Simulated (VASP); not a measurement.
# HfRu (P4mm) in VASP: further runs

The runs below take HfRu through single point, with r2SCAN.

All numbers are computed with VASP 6.6.1; they aren't measurements. Logs are shortened: lines on timing, memory, paths and dates and some standing lists are left out, and cuts for length are marked.

## (1) The cell of the first run

It takes space group P4mm (No. 99, tetragonal). Conventional cell: a = 3.225 Å, b = 3.225 Å, c = 3.225 Å, α = 90.00°, β = 90.00°, γ = 90.00°. Hf (site symmetry 4mm) has 8 Ru at 2.65 to 2.95 Å and 6 Hf at 3.23 Å within 3.5 Å. Within 3.5 Å of Ru (site symmetry 4mm) lie 8 Hf at 2.65 to 2.95 Å and 6 Ru at 3.23 Å.

## (2) Single point, r2SCAN

File POSCAR:

```
HfRu
1.0
    3.2250000000      0.0000000000      0.0000000000
    0.0000000000      3.2250000000      0.0000000000
    0.0000000000      0.0000000000      3.2250000000
Hf Ru
1 1
Direct
    0.0000000000      0.0000000000      0.0000000000
    0.4186046512      0.5000000000      0.5000000000
```

File INCAR.step1:

```
PREC = Accurate
ENCUT = 520
ISMEAR = 0
SIGMA = 0.15
LREAL = F
LASPH = T
NELM = 60
NBANDS = 19
GGA = PE
ALGO = Normal
EDIFF = 1E-4
LWAVE = T
LCHARG = F
```

File INCAR.step2:

```
PREC = Accurate
ENCUT = 520
EDIFF = 1E-6
ISMEAR = 0
SIGMA = 0.15
LREAL = F
LASPH = T
NELM = 60
ALGO = Normal
ISIF = 2
LWAVE = F
LCHARG = T
METAGGA = R2SCAN
LMIXTAU = T
LELF = T
LVHAR = T
NBANDS = 19
ISTART = 1
```

File KPOINTS:

```
regular mesh
0
Gamma
  14 14 14
```

Potentials or basis: VASP PAW PBE potentials, release 64 (Hf_pv, Ru_pv).

On the command line:

```console
cat potpaw_PBE.64/Hf_pv/POTCAR potpaw_PBE.64/Ru_pv/POTCAR > POTCAR
cp INCAR.step1 INCAR
mpirun -np 1 vasp_std > vasp.out
cp INCAR.step2 INCAR
mpirun -np 1 vasp_std > vasp.out
```

OUTCAR:

```text
PREC = Accurate
   ENCUT = 520
   EDIFF = 1E-6
   ISMEAR = 0
   LREAL = F
   LASPH = T
   NELM = 60
   ISIF = 2
   METAGGA = R2SCAN
   ISTART = 1

 ion  position               nearest neighbor table
   1  0.000  0.000  0.000-   2 2.65   2 2.65   2 2.65   2 2.65   2 2.95   2 2.95   2 2.95   2 2.95

   2  0.419  0.500  0.500-   1 2.65   1 2.65   1 2.65   1 2.65   1 2.95   1 2.95   1 2.95   1 2.95

  LATTYP: Found a simple cubic cell.
 ALAT       =     3.2250000000

  Lattice vectors:

 A1 = (   3.2250000000,   0.0000000000,   0.0000000000)
 A2 = (   0.0000000000,   3.2250000000,   0.0000000000)
 A3 = (   0.0000000000,   0.0000000000,   3.2250000000)

Analysis of symmetry for initial positions (statically):
=====================================================================
 Subroutine PRICEL returns:
 Original cell was already a primitive cell.

 Routine SETGRP: Setting up the symmetry group for a
 simple cubic supercell.

 Subroutine GETGRP returns: Found  8 space group operations
 (whereof  8 operations were pure point group operations)
 out of a pool of 48 trial point group operations.

The static configuration has the point symmetry C_4v.

Analysis of symmetry for dynamics (positions and initial velocities):
=====================================================================
 Subroutine PRICEL returns:
 Original cell was already a primitive cell.

 Routine SETGRP: Setting up the symmetry group for a
 simple cubic supercell.

 Subroutine GETGRP returns: Found  8 space group operations
 (whereof  8 operations were pure point group operations)
 out of a pool of 48 trial point group operations.

The dynamic configuration has the point symmetry C_4v.

 Subroutine INISYM returns: Found  8 space group operations
 (whereof  8 operations are pure point group operations),
 and found     1 'primitive' translations

----------------------------------------------------------------------------------------

                                     Primitive cell

  volume of cell :      33.5420

  direct lattice vectors                    reciprocal lattice vectors
     3.225000000  0.000000000  0.000000000     0.310077519  0.000000000  0.000000000
     0.000000000  3.225000000  0.000000000     0.000000000  0.310077519  0.000000000
     0.000000000  0.000000000  3.225000000     0.000000000  0.000000000  0.310077519

  length of vectors
     3.225000000  3.225000000  3.225000000     0.310077519  0.310077519  0.310077519

  position of ions in fractional coordinates (direct lattice)
     0.000000000  0.000000000  0.000000000
     0.418604651  0.500000000  0.500000000

  ion indices of the primitive-cell ions
   primitive index   ion index
                 1           1
                 2           2

----------------------------------------------------------------------------------------

 KPOINTS: regular mesh

Automatic generation of k-mesh.
 Grid dimensions read from file:
 generate k-points for:   14   14   14

 Generating k-lattice:

  Cartesian coordinates                     Fractional coordinates (reciprocal lattice)
     0.022148394  0.000000000  0.000000000     0.071428571  0.000000000  0.000000000
     0.000000000  0.022148394  0.000000000     0.000000000  0.071428571  0.000000000
     0.000000000  0.000000000  0.022148394     0.000000000  0.000000000  0.071428571

  Length of vectors
     0.022148394  0.022148394  0.022148394

  Shift w.r.t. Gamma in fractional coordinates (k-lattice)
     0.000000000  0.000000000  0.000000000

 Subroutine IBZKPT returns following result:
 ===========================================

 Found    288 irreducible k-points:

 Following reciprocal coordinates:
            Coordinates               Weight
  0.000000  0.000000  0.000000      1.000000
  0.071429  0.000000  0.000000      2.000000
  0.000000  0.071429  0.000000      4.000000
  0.142857  0.000000  0.000000      2.000000
  0.000000  0.142857  0.000000      4.000000
  0.214286  0.000000  0.000000      2.000000
[... 16 lines left out ...]
  0.071429  0.000000  0.214286      8.000000
  0.285714  0.071429  0.000000      8.000000
 [... further k-points ...]
   k-points           NKPTS =    288   k-points in BZ     NKDIM =    288   number of bands    NBANDS=     19
   number of dos      NEDOS =    301   number of ions     NIONS =      2
   total plane-waves  NPLWV =  13824
   dimension x,y,z NGX =    24 NGY =   24 NGZ =   24
   dimension x,y,z NGXF=    48 NGYF=   48 NGZF=   48
   ions per type =               1   1
   NGX,Y,Z   is equivalent  to a cutoff of  12.37, 12.37, 12.37 a.u.
   NGXF,Y,Z  is equivalent  to a cutoff of  24.74, 24.74, 24.74 a.u.
 SYSTEM =  unknown system
   PREC   = accura    normal or accurate (medium, high low for compatibility)
   ISTART =      1    job   : 0-new  1-cont  2-samecut
   ICHARG =      0    charge: 1-file 2-atom 10-const
   ISPIN  =      1    spin polarized calculation?
   LNONCOLLINEAR =      F non collinear calculations
   LSORBIT =      F    spin-orbit coupling
   LASPH  =      T    aspherical Exc in radial PAW
   ENCUT  =  520.0 eV  38.22 Ry    6.18 a.u.   6.00  6.00  6.00*2*pi/ulx,y,z
   NELM   =     60;   NELMIN=  2; NELMDL=  0     # of ELM steps
   EDIFF  = 0.1E-05   stopping-criterion for ELM
   LREAL  =      F    real-space projection
   EDIFFG = 0.1E-04   stopping-criterion for IOM
   NSW    =      0    number of steps for IOM
   IBRION =     -1    ionic relax: 0-MD 1-quasi-New 2-CG
   NFREE  =      0    steps in history (QN), initial steepest desc. (CG)
   ISIF   =      2    stress and relaxation
   ISYM   =      2    0-nonsym 1-usesym 2-fastsym
   POTIM  = 0.5000    time-step for ionic-motion
   TEBEG  =    0.0;   TEEND  =   0.0 temperature during run
   PSTRESS=    0.0 pullay stress
   NELECT =      24.0000    total number of electrons
   NUPDOWN=      -1.0000    fix difference up-down
   EMIN   =  10.00;   EMAX   =-10.00  energy-range for DOS
   EFERMI =   0.00;   METHOD = LEGACY
   ISMEAR =     0;   SIGMA  =   0.15  broadening in eV -4-tet -1-fermi 0-gaus
   EFERMI_NEDOS =   21; number of points for ismear=-14 and -15
   IALGO  =     38    algorithm
   IMIX   =      4    mixing-type and parameters
     AMIX     =   0.40;   BMIX     =  1.00
     AMIX_MAG =   1.60;   BMIX_MAG =  1.00
  volume/ion in A,a.u.               =      16.77       113.18
  Fermi-wavevector in a.u.,A,eV,Ry     =   1.464251  2.767033 29.171312  2.144031
  Thomas-Fermi vector in A             =   2.580249
   LORBIT       =      0    0 simple, 1 ext, 2 COOP (PROOUT), +10 PAW based schemes
   METAGGA = R2SCAN    functional components
   LHFCALC =     F    Hartree Fock is set to
   AEXX    =    0.0000 exact exchange contribution
   IVDW    =     0    specifies the selected vdW correction
   LEPSILON=     F    determine dielectric tensor
   LRPA    =     F    only Hartree local field effects (RPA)
 non-spin polarized calculation
 Gauss-broadening in eV      SIGMA  =   0.15
  energy-cutoff  :      520.00
  volume of cell :       33.54
 maximum number of plane-waves:       922
 NGX is ok and might be reduce to    24
   NGX = 11   NGY = 11   NGZ = 11

 number of electron      24.0000009 magnetization

 Free energy of the ion-electron system (eV)
  ---------------------------------------------------
  ext. energy  EPLUGINS =         0.00000000
  ---------------------------------------------------
  free energy    TOTEN  =       -72.15325514 eV

  energy without entropy =      -72.14843293  energy(sigma->0) =      -72.15084403

 E-fermi :   8.7494     XC(G=0): -13.8078

 val. band max:        8.7413096155   @ k =   0.0000   0.5000   0.0714
 cond. band min:       8.7498281976   @ k =   0.5000   0.5000   0.4286
 fundamental gap:      0.0085185820
 Fermi energy:         8.7493700387

 k-point     1 :       0.0000    0.0000    0.0000
  band No.  band energies     occupation
      1     -35.4613      2.00000
      2     -35.4613      2.00000
      3     -35.4363      2.00000
      4     -23.1206      2.00000
      5     -23.0804      2.00000
      6     -23.0804      2.00000
[... 11 lines left out ...]
     18      17.4442      0.00000
     19      17.4442      0.00000

 k-point     2 :       0.0714    0.0000    0.0000
  band No.  band energies     occupation
      1     -35.4606      2.00000
      2     -35.4606      2.00000
      3     -35.4409      2.00000
      4     -23.1418      2.00000
      5     -23.0799      2.00000
      6     -23.0799      2.00000
[... 11 lines left out ...]
     18      17.8987      0.00000
     19      17.9992      0.00000

 k-point     3 :       0.0000    0.0714    0.0000
  band No.  band energies     occupation
      1     -35.4659      2.00000
      2     -35.4605      2.00000
      3     -35.4358      2.00000
      4     -23.1196      2.00000
      5     -23.1019      2.00000
      6     -23.0804      2.00000
[... 11 lines left out ...]
     18      17.0660      0.00000
     19      18.0967      0.00000

 k-point     4 :       0.1429    0.0000    0.0000
  band No.  band energies     occupation
      1     -35.4588      2.00000
      2     -35.4588      2.00000
      3     -35.4539      2.00000
      4     -23.2009      2.00000
      5     -23.0784      2.00000
      6     -23.0784      2.00000
[... 11 lines left out ...]
     18      17.0727      0.00000
     19      17.8753      0.00000

 k-point     5 :       0.0000    0.1429    0.0000
  band No.  band energies     occupation
      1     -35.4788      2.00000
      2     -35.4582      2.00000
      3     -35.4344      2.00000
      4     -23.1619      2.00000
      5     -23.1165      2.00000
      6     -23.0802      2.00000
[... 11 lines left out ...]
     18      16.2021      0.00000
     19      17.8743      0.00000
[... 334 lines left out ...]
      2     -35.4607      2.00000
      3     -35.4553      2.00000
      4     -23.2829      2.00000
      5     -23.0956      2.00000
      6     -23.0755      2.00000
[... 11 lines left out ...]
     18      16.3458      0.00000
     19      17.8748      0.00000

 k-point    22 :       0.0000    0.2143    0.0714
  band No.  band energies     occupation
      1     -35.4972      2.00000
      2     -35.4599      2.00000
      3     -35.4319      2.00000
      4     -23.2459      2.00000
      5     -23.1111      2.00000
      6     -23.0988      2.00000
[... 11 lines left out ...]
     18      15.6834      0.00000
     19      17.8744      0.00000

 k-point    23 :       0.0714    0.0000    0.2143
  band No.  band energies     occupation
      1     -35.4971      2.00000
      2     -35.4544      2.00000
      3     -35.4373      2.00000
      4     -23.2457      2.00000
      5     -23.1312      2.00000
      6     -23.0789      2.00000
[... 11 lines left out ...]
     18      15.7536      0.00000
     19      17.8744      0.00000

 k-point    24 :       0.2857    0.0714    0.0000
  band No.  band energies     occupation
      1     -35.4933      2.00000
      2     -35.4580      2.00000
      3     -35.4523      2.00000
      4     -23.3740      2.00000
      5     -23.0924      2.00000
      6     -23.0728      2.00000
[... 11 lines left out ...]
     18      15.6130      0.00000
     19      17.8747      0.00000

 [... further k-points ...]
[... 5 lines left out ...]
  --------------------------------------------------------------------------------------
  -------------------------------------------------------------------------------------
  Total        0.6205423      1.0945865      1.0945865      0.0000000      0.0000000      0.0000000
  in kB       29.6409987     52.2843258     52.2843258      0.0000000      0.0000000      0.0000000
  external PRESSURE =      44.7365501 kB  Pullay stress =       0.0000000 kB

 VOLUME and BASIS-vectors are now :
 -----------------------------------------------------------------------------
  energy-cutoff  :      520.00
  volume of cell :       33.54
      direct lattice vectors                 reciprocal lattice vectors
     3.225000000  0.000000000  0.000000000     0.310077519  0.000000000  0.000000000
     0.000000000  3.225000000  0.000000000     0.000000000  0.310077519  0.000000000
     0.000000000  0.000000000  3.225000000     0.000000000  0.000000000  0.310077519

 POSITION                                       TOTAL-FORCE (eV/Angst)
 -----------------------------------------------------------------------------------
      0.00000      0.00000      0.00000        -1.714115      0.000000     -0.000000
      1.35000      1.61250      1.61250         1.714115     -0.000000      0.000000
 -----------------------------------------------------------------------------------
    total drift:                               -0.000514      0.000000      0.000000

  FREE ENERGIE OF THE ION-ELECTRON SYSTEM (eV)
  ---------------------------------------------------
  free  energy   TOTEN  =       -72.1532551367 eV

  energy  without entropy=      -72.1484329274  energy(sigma->0) =      -72.15084403
```

Run time: 2.6 min. Hardware: 1 thread of Intel Xeon 6975P-C (Granite Rapids), shared host; peak memory 0.3 GiB.

Results:

* Free energy: -72.1533 eV
* Pressure: 4.5 GPa
* Largest force: 1.714 eV/Å
* Band gap on the k mesh: zero (bands 12 and 13 overlap by 0.92 eV)

Forces in eV/Å, atoms in the order of the input:
```
Hf  -1.714  0.000  0.000
Ru   1.714  0.000  0.000
```

Stress tensor (GPa, compression positive):
```
2.96 0.00 0.00
0.00 5.23 0.00
0.00 0.00 5.23
```

Caveat: the cell differs from its parent crystal (all Ru atoms moved +0.263 Å, as atom 2 towards its neighbour atom 2 (Ru) at 3.225 Å); the cell stands under pressure; the PAW data sets were made with another functional, which shifts forces and pressure a little; spin-orbit coupling is left out, which moves the levels of the heavy elements.

## (3) Single point, r2SCAN

POSCAR, as its differences from that of step 2:

```diff
@@ -9,2 +9,2 @@
     0.0000000000      0.0000000000      0.0000000000
-    0.4186046512      0.5000000000      0.5000000000
+    0.4418604651      0.5000000000      0.5000000000
```

File INCAR.step1:

```
SYSTEM = HfRu
PREC = Accurate
ENCUT = 520
ISMEAR = 0
SIGMA = 0.15
LREAL = .FALSE.
LASPH = .TRUE.
NELM = 100
NBANDS = 19
GGA = PE
ALGO = Normal
EDIFF = 1E-4
LWAVE = .TRUE.
LCHARG = .FALSE.
```

File INCAR.step2:

```
SYSTEM = HfRu
PREC = Accurate
ENCUT = 520
EDIFF = 1E-7
ISMEAR = 0
SIGMA = 0.15
LREAL = .FALSE.
LASPH = .TRUE.
NELM = 100
ALGO = Normal
ISIF = 2
LWAVE = .FALSE.
LCHARG = .FALSE.
METAGGA = R2SCAN
LMIXTAU = .TRUE.
NBANDS = 19
ISTART = 1
```

File KPOINTS:

```
Automatic mesh
0
G
  14 14 14
  0 0 0
```

Potentials or basis: VASP PAW PBE potentials, release 64 (Hf_pv, Ru_pv).

On the command line:

```console
cat potpaw_PBE.64/Hf_pv/POTCAR potpaw_PBE.64/Ru_pv/POTCAR > POTCAR
cp INCAR.step1 INCAR
mpirun -np 1 vasp_std > vasp.out
cp INCAR.step2 INCAR
mpirun -np 1 vasp_std > vasp.out
```

Run time: 3.7 min. Hardware: 1 thread of Intel Xeon 6975P-C (Granite Rapids), shared host; peak memory 0.29 GiB.

It converged, with:

- Free energy: -72.2653 eV
- Pressure: 2.4 GPa
- Largest force: 1.268 eV/Å
- Band gap on the k mesh: zero (bands 12 and 13 overlap by 1.30 eV)

Forces in eV/Å, atoms in the order of the input:
```
Hf  -1.268  0.000  0.000
Ru   1.268  0.000  0.000
```

Stress tensor (GPa, compression positive):
```
1.68 0.00 0.00
0.00 2.71 0.00
0.00 0.00 2.71
```

Levels at points of the mesh, in eV from the Fermi level:
| k point | band 8 | band 9 | band 10 | band 11 | band 12 | band 13 | band 14 | band 15 | band 16 | band 17 |
| --- | --- | --- | --- | --- | --- | --- | --- | --- | --- | --- |
| (0.00, 0.00, 0.00) | -5.36 | -5.18 | -2.02 | -1.83 | -1.83 | 1.87 | 2.36 | 5.66 | 5.66 | 5.95 |
| (0.50, 0.00, 0.00) | -4.23 | -3.77 | -2.10 | -2.10 | -1.36 | -0.64 | 1.08 | 1.53 | 1.53 | 4.50 |
| (0.00, 0.50, 0.00) | -4.32 | -3.63 | -2.60 | -2.21 | -1.37 | -0.36 | 1.15 | 1.77 | 1.82 | 4.50 |
| (0.50, 0.50, 0.00) | -5.40 | -3.52 | -3.51 | 0.00 | 0.48 | 0.87 | 1.44 | 3.17 | 5.80 | 5.80 |
| (0.00, 0.50, 0.50) | -5.31 | -3.37 | -3.37 | 0.01 | 0.65 | 1.02 | 1.02 | 2.73 | 5.33 | 5.33 |
| (0.50, 0.50, 0.50) | -3.41 | -3.39 | -1.98 | -1.94 | -1.94 | 0.09 | 0.10 | 6.52 | 6.54 | 7.15 |

Caveat: the cell differs from its parent crystal (all Ru atoms moved +0.188 Å, as atom 2 towards its neighbour atom 2 (Ru) at 3.225 Å); the PAW data sets were made with another functional, which shifts forces and pressure a little; spin-orbit coupling is left out, which moves the levels of the heavy elements.

The gap in the log of VASP goes by the Fermi energy; the results here count the filled bands.